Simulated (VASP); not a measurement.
Crystal: HfAu.

```xyz
4
Lattice="3.4839 0.0000 0.0000 0.0000 3.4839 0.0000 0.0000 0.0000 6.3205" Properties=species:S:1:pos:R:3 pbc="T T T"
Hf    0.0000    1.7419    5.3824
Hf    1.7419    0.0000    0.9381
Au    0.0000    1.7419    2.3477
Au    1.7419    0.0000    3.9729
```

The cell comes from a database or a generator and needn't be the stable form of this composition.

| Property | Result |
| --- | --- |
| Program | VASP 6.6.1 |
| Task | relaxation of cell and atoms |
| Functional | PBE |
| Potentials or basis | VASP PAW PBE potentials, release 64 (Hf_pv, Au) |
| Cutoff | 600 eV |
| k mesh | 6 × 6 × 4 |
| Occupations | gaussian, width 0.1 eV |
| Spin | no spin polarisation |

At the start: pressure 2.9 GPa; volume 19.18 Å³/atom.

Problem. Where does the relaxation end?

Solution. Over 3 steps the energy falls by 3.4 meV/atom and the volume is 19.56 Å³/atom (+2.0 %); space group P4/nmm (No. 129, to 0.05 Å).

Step by step:
```csv
step,energy change (eV),largest force (eV/Å),pressure (GPa),volume (Å³)
1,0.0000,0.0334,2.95,76.71
2,0.0203,0.1008,-4.21,80.70
3,-0.0135,0.0248,-0.02,78.23
```

Final structure:
```
CELL_PARAMETERS angstrom
3.50645 0.00000 0.00000
0.00000 3.50645 0.00000
0.00000 0.00000 6.36224
ATOMIC_POSITIONS crystal
Hf 0.00000 0.50000 0.85168
Hf 0.50000 0.00000 0.14832
Au 0.00000 0.50000 0.37149
Au 0.50000 0.00000 0.62851
```

The PBE cell relaxation behind this (4 atoms in its input) took 1.7 min on one MPI rank of Intel Xeon 6975P-C (Granite Rapids). Command: `mpirun -np 1 vasp_std > vasp.out`. The host was shared, so the time is rough.
